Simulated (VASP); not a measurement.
# NaPt2 (Fd-3m) in VASP: single point with r2SCAN

Aim: the single point of NaPt2 with r2SCAN.

Everything below comes from runs of VASP 6.6.1. Logs are shortened: lines on timing, memory, paths and dates and some standing lists are left out, and cuts for length are marked.

## 1. The cell of the first run

Symmetry: Fd-3m, No. 227, cubic system. The conventional cell has a = 7.507 Å, b = 7.507 Å, c = 7.507 Å, α = 90.00°, β = 90.00°, γ = 90.00°. Pt (site symmetry -3m) has 6 Pt at 2.65 Å and 6 Na at 3.11 Å within 3.5 Å. Within 4.1 Å of Na (site symmetry -43m) lie 12 Pt at 3.11 Å and 4 Na at 3.25 Å.

## 2. Single point, r2SCAN

File POSCAR:

```
NaPt2
1.0
    0.0000000000      3.7535340000      3.7535340000
    3.7535340000      0.0000000000      3.7535340000
    3.7535340000      3.7535340000      0.0000000000
Pt Na
4 2
Direct
    0.5000000000      0.5000000000      0.5000000000
    0.0000000000      0.5000000000      0.5000000000
    0.5000000000      0.5000000000      0.0000000000
    0.5000000000      0.0000000000      0.5000000000
    0.1250000000      0.1250000000      0.1250000000
    0.8750000000      0.8750000000      0.8750000000
```

File INCAR.step1:

```
SYSTEM = NaPt2
  PREC = Accurate
  ENCUT = 520
  ISMEAR = -1
  SIGMA = 0.1
  LREAL = .FALSE.
  LASPH = .TRUE.
  NELM = 60
  NBANDS = 36
  GGA = PE
  ALGO = Normal
  EDIFF = 1E-4
  LWAVE = .TRUE.
  LCHARG = .FALSE.
```

File INCAR.step2:

```
SYSTEM = NaPt2
  PREC = Accurate
  ENCUT = 520
  EDIFF = 1E-7
  ISMEAR = -1
  SIGMA = 0.1
  LREAL = .FALSE.
  LASPH = .TRUE.
  NELM = 60
  ALGO = Normal
  ISIF = 2
  LWAVE = .FALSE.
  LCHARG = .FALSE.
  METAGGA = R2SCAN
  LMIXTAU = .TRUE.
  NBANDS = 36
  ISTART = 1
```

File KPOINTS:

```
Automatic mesh
0
G
  8 8 8
  0 0 0
```

Potentials or basis: VASP PAW PBE potentials, release 64 (Pt, Na_pv).

The run is started by

```bash
> cat potpaw_PBE.64/Pt/POTCAR potpaw_PBE.64/Na_pv/POTCAR > POTCAR
> cp INCAR.step1 INCAR
> mpirun -np 1 vasp_std > vasp.out
> cp INCAR.step2 INCAR
> mpirun -np 1 vasp_std > vasp.out
```

OUTCAR:

```text
SYSTEM = NaPt2
   PREC = Accurate
   ENCUT = 520
   EDIFF = 1E-7
   ISMEAR = -1
   LREAL = .FALSE.
   LASPH = .TRUE.
   NELM = 60
   ISIF = 2
   METAGGA = R2SCAN
   ISTART = 1

 ion  position               nearest neighbor table
   1  0.500  0.500  0.500-   2 2.65   3 2.65   4 2.65   3 2.65   4 2.65   2 2.65   5 3.11   6 3.11
                             5 3.11   6 3.11   5 3.11   6 3.11
   2  0.000  0.500  0.500-   1 2.65   3 2.65   4 2.65   1 2.65   3 2.65   4 2.65   6 3.11   5 3.11
                             6 3.11   5 3.11   6 3.11   5 3.11
   3  0.500  0.500  0.000-   1 2.65   1 2.65   2 2.65   4 2.65   4 2.65   2 2.65   5 3.11   5 3.11
                             6 3.11   6 3.11   5 3.11   6 3.11
   4  0.500  0.000  0.500-   1 2.65   3 2.65   1 2.65   2 2.65   3 2.65   2 2.65   6 3.11   5 3.11
                             5 3.11   6 3.11   5 3.11   6 3.11
   5  0.125  0.125  0.125-   2 3.11   4 3.11   3 3.11   1 3.11   2 3.11   4 3.11   1 3.11   2 3.11
                             3 3.11   1 3.11   3 3.11   4 3.11
   6  0.875  0.875  0.875-   2 3.11   4 3.11   4 3.11   1 3.11   2 3.11   3 3.11   1 3.11   2 3.11
                             4 3.11   1 3.11   3 3.11   3 3.11

  LATTYP: Found a face centered cubic cell.
 ALAT       =     7.5070680000

  Lattice vectors:

 A1 = (   0.0000000000,   3.7535340000,   3.7535340000)
 A2 = (   3.7535340000,   0.0000000000,   3.7535340000)
 A3 = (   3.7535340000,   3.7535340000,   0.0000000000)

Analysis of symmetry for initial positions (statically):
=====================================================================
 Subroutine PRICEL returns:
 Original cell was already a primitive cell.

 Routine SETGRP: Setting up the symmetry group for a
 face centered cubic supercell.

 Subroutine GETGRP returns: Found 48 space group operations
 (whereof 12 operations were pure point group operations)
 out of a pool of 48 trial point group operations.

The static configuration has the point symmetry D_3d.
 The point group associated with its full space group is O_h .

Analysis of symmetry for dynamics (positions and initial velocities):
=====================================================================
 Subroutine PRICEL returns:
 Original cell was already a primitive cell.

 Routine SETGRP: Setting up the symmetry group for a
 face centered cubic supercell.

 Subroutine GETGRP returns: Found 48 space group operations
 (whereof 12 operations were pure point group operations)
 out of a pool of 48 trial point group operations.

The dynamic configuration has the point symmetry D_3d.
 The point group associated with its full space group is O_h .

 Subroutine INISYM returns: Found 48 space group operations
 (whereof 12 operations are pure point group operations),
 and found     1 'primitive' translations

----------------------------------------------------------------------------------------

                                     Primitive cell

  volume of cell :     105.7672

  direct lattice vectors                    reciprocal lattice vectors
     0.000000000  3.753534000  3.753534000    -0.133207798  0.133207798  0.133207798
     3.753534000  0.000000000  3.753534000     0.133207798 -0.133207798  0.133207798
     3.753534000  3.753534000  0.000000000     0.133207798  0.133207798 -0.133207798

  length of vectors
     5.308298690  5.308298690  5.308298690     0.230722675  0.230722675  0.230722675

  position of ions in fractional coordinates (direct lattice)
     0.500000000  0.500000000  0.500000000
     0.000000000  0.500000000  0.500000000
     0.500000000  0.500000000  0.000000000
     0.500000000  0.000000000  0.500000000
     0.125000000  0.125000000  0.125000000
     0.875000000  0.875000000  0.875000000

  ion indices of the primitive-cell ions
   primitive index   ion index
                 1           1
                 2           2
                 3           3
                 4           4
                 5           5
                 6           6

----------------------------------------------------------------------------------------

 KPOINTS: Automatic mesh

Automatic generation of k-mesh.
 Grid dimensions read from file:
 generate k-points for:    8    8    8

 Generating k-lattice:

  Cartesian coordinates                     Fractional coordinates (reciprocal lattice)
    -0.016650975  0.016650975  0.016650975     0.125000000  0.000000000  0.000000000
     0.016650975 -0.016650975  0.016650975     0.000000000  0.125000000  0.000000000
     0.016650975  0.016650975 -0.016650975     0.000000000  0.000000000  0.125000000

  Length of vectors
     0.028840334  0.028840334  0.028840334

  Shift w.r.t. Gamma in fractional coordinates (k-lattice)
     0.000000000  0.000000000  0.000000000

 Subroutine IBZKPT returns following result:
 ===========================================

 Found     29 irreducible k-points:

 Following reciprocal coordinates:
            Coordinates               Weight
  0.000000  0.000000  0.000000      1.000000
  0.125000  0.000000  0.000000      8.000000
  0.250000  0.000000  0.000000      8.000000
  0.375000  0.000000  0.000000      8.000000
  0.500000  0.000000  0.000000      4.000000
  0.125000  0.125000  0.000000      6.000000
[... 16 lines left out ...]
  0.500000  0.250000  0.125000     48.000000
 -0.375000  0.250000  0.125000     24.000000
 [... further k-points ...]
   k-points           NKPTS =     29   k-points in BZ     NKDIM =     29   number of bands    NBANDS=     36
   number of dos      NEDOS =    301   number of ions     NIONS =      6
   total plane-waves  NPLWV =  64000
   dimension x,y,z NGX =    40 NGY =   40 NGZ =   40
   dimension x,y,z NGXF=    80 NGYF=   80 NGZF=   80
   ions per type =               4   2
   NGX,Y,Z   is equivalent  to a cutoff of  12.53, 12.53, 12.53 a.u.
   NGXF,Y,Z  is equivalent  to a cutoff of  25.05, 25.05, 25.05 a.u.
 SYSTEM =  NaPt2
   PREC   = accura    normal or accurate (medium, high low for compatibility)
   ISTART =      1    job   : 0-new  1-cont  2-samecut
   ICHARG =      0    charge: 1-file 2-atom 10-const
   ISPIN  =      1    spin polarized calculation?
   LNONCOLLINEAR =      F non collinear calculations
   LSORBIT =      F    spin-orbit coupling
   LASPH  =      T    aspherical Exc in radial PAW
   ENCUT  =  520.0 eV  38.22 Ry    6.18 a.u.   9.87  9.87  9.87*2*pi/ulx,y,z
   NELM   =     60;   NELMIN=  2; NELMDL=  0     # of ELM steps
   EDIFF  = 0.1E-06   stopping-criterion for ELM
   LREAL  =      F    real-space projection
   EDIFFG = 0.1E-05   stopping-criterion for IOM
   NSW    =      0    number of steps for IOM
   IBRION =     -1    ionic relax: 0-MD 1-quasi-New 2-CG
   NFREE  =      0    steps in history (QN), initial steepest desc. (CG)
   ISIF   =      2    stress and relaxation
   ISYM   =      2    0-nonsym 1-usesym 2-fastsym
   POTIM  = 0.5000    time-step for ionic-motion
   TEBEG  =    0.0;   TEEND  =   0.0 temperature during run
   PSTRESS=    0.0 pullay stress
   NELECT =      54.0000    total number of electrons
   NUPDOWN=      -1.0000    fix difference up-down
   EMIN   =  10.00;   EMAX   =-10.00  energy-range for DOS
   EFERMI =   0.00;   METHOD = LEGACY
   ISMEAR =    -1;   SIGMA  =   0.10  broadening in eV -4-tet -1-fermi 0-gaus
   EFERMI_NEDOS =   21; number of points for ismear=-14 and -15
   IALGO  =     38    algorithm
   IMIX   =      4    mixing-type and parameters
     AMIX     =   0.40;   BMIX     =  1.00
     AMIX_MAG =   1.60;   BMIX_MAG =  1.00
  volume/ion in A,a.u.               =      17.63       118.96
  Fermi-wavevector in a.u.,A,eV,Ry     =   1.308446  2.472604 23.293587  1.712030
  Thomas-Fermi vector in A             =   2.439112
   LORBIT       =      0    0 simple, 1 ext, 2 COOP (PROOUT), +10 PAW based schemes
   METAGGA = R2SCAN    functional components
   LHFCALC =     F    Hartree Fock is set to
   AEXX    =    0.0000 exact exchange contribution
   IVDW    =     0    specifies the selected vdW correction
   LEPSILON=     F    determine dielectric tensor
   LRPA    =     F    only Hartree local field effects (RPA)
 non-spin polarized calculation
  energy-cutoff  :      520.00
  volume of cell :      105.77
 maximum number of plane-waves:      2884
   NGX = 19   NGY = 19   NGZ = 19

 number of electron      54.0000006 magnetization

 Free energy of the ion-electron system (eV)
  ---------------------------------------------------
  ext. energy  EPLUGINS =         0.00000000
  ---------------------------------------------------
  free energy    TOTEN  =      -215.81836230 eV

  energy without entropy =     -215.73358312  energy(sigma->0) =     -215.77597271

 E-fermi :   5.9641     XC(G=0): -11.9768

 val. band max:        5.9347648100   @ k =   0.5000   0.3750   0.1250
 cond. band min:       6.0148184515   @ k =   0.3750   0.2500   0.0000
 fundamental gap:      0.0800536415
 Fermi energy:         5.9641333694

 k-point     1 :       0.0000    0.0000    0.0000
  band No.  band energies     occupation
      1     -18.0327      2.00000
      2     -18.0323      2.00000
      3     -18.0323      2.00000
      4     -17.9946      2.00000
      5     -17.9942      2.00000
      6     -17.9942      2.00000
[... 28 lines left out ...]
     35      13.0487      0.00000
     36      13.0487      0.00000

 k-point     2 :       0.1250    0.0000    0.0000
  band No.  band energies     occupation
      1     -18.0332      2.00000
      2     -18.0328      2.00000
      3     -18.0320      2.00000
      4     -17.9949      2.00000
      5     -17.9940      2.00000
      6     -17.9936      2.00000
[... 28 lines left out ...]
     35      13.1690      0.00000
     36      13.8325      0.00000
[... 817 lines left out ...]
     35      14.8804      0.00000
     36      15.1766      0.00000

 k-point    24 :      -0.3750    0.2500    0.1250
  band No.  band energies     occupation
      1     -18.0417      2.00000
      2     -18.0377      2.00000
      3     -18.0244      2.00000
      4     -18.0031      2.00000
      5     -17.9889      2.00000
      6     -17.9865      2.00000
[... 28 lines left out ...]
     35      13.9276      0.00000
     36      15.5990      0.00000

 [... further k-points ...]

------------------------ aborting loop because EDIFF is reached ----------------------------------------

  FORCE on cell =-STRESS in cart. coord.  units (eV):
  Direction    XX          YY          ZZ          XY          YZ          ZX
  --------------------------------------------------------------------------------------
  -------------------------------------------------------------------------------------
  Total        0.1095509      0.1095509      0.1095509      0.0000000      0.0000000     -0.0000000
  in kB        1.6594933      1.6594933      1.6594933      0.0000000      0.0000000     -0.0000000
  external PRESSURE =       1.6594933 kB  Pullay stress =       0.0000000 kB

 VOLUME and BASIS-vectors are now :
 -----------------------------------------------------------------------------
  energy-cutoff  :      520.00
  volume of cell :      105.77
      direct lattice vectors                 reciprocal lattice vectors
     0.000000000  3.753534000  3.753534000    -0.133207798  0.133207798  0.133207798
     3.753534000  0.000000000  3.753534000     0.133207798 -0.133207798  0.133207798
     3.753534000  3.753534000  0.000000000     0.133207798  0.133207798 -0.133207798

 POSITION                                       TOTAL-FORCE (eV/Angst)
 -----------------------------------------------------------------------------------
      3.75353      3.75353      3.75353        -0.000000     -0.000000     -0.000000
      3.75353      1.87677      1.87677        -0.000000     -0.000000     -0.000000
      1.87677      1.87677      3.75353        -0.000000     -0.000000     -0.000000
      1.87677      3.75353      1.87677        -0.000000     -0.000000     -0.000000
      0.93838      0.93838      0.93838        -0.000000      0.000000     -0.000000
      6.56868      6.56868      6.56868         0.000000      0.000000      0.000000
 -----------------------------------------------------------------------------------
    total drift:                               -0.000000      0.000000     -0.000000

  FREE ENERGIE OF THE ION-ELECTRON SYSTEM (eV)
  ---------------------------------------------------
  free  energy   TOTEN  =      -215.8183622986 eV

  energy  without entropy=     -215.7335831183  energy(sigma->0) =     -215.77597271
```

Wall time 15 min (1 thread of Oxide Virtual Turin-like, shared host); peak memory 0.27 GiB.

Results:

* Free energy: -215.8184 eV
* Pressure: 0.2 GPa
* Band gap on the k mesh: zero (bands 27 and 28 overlap by 2.32 eV)

Caveat: the PAW data sets were made with another functional, which shifts forces and pressure a little; spin-orbit coupling is left out, which moves the levels of the heavy elements.

The gap in the log of VASP goes by the Fermi energy; the results here count the filled bands.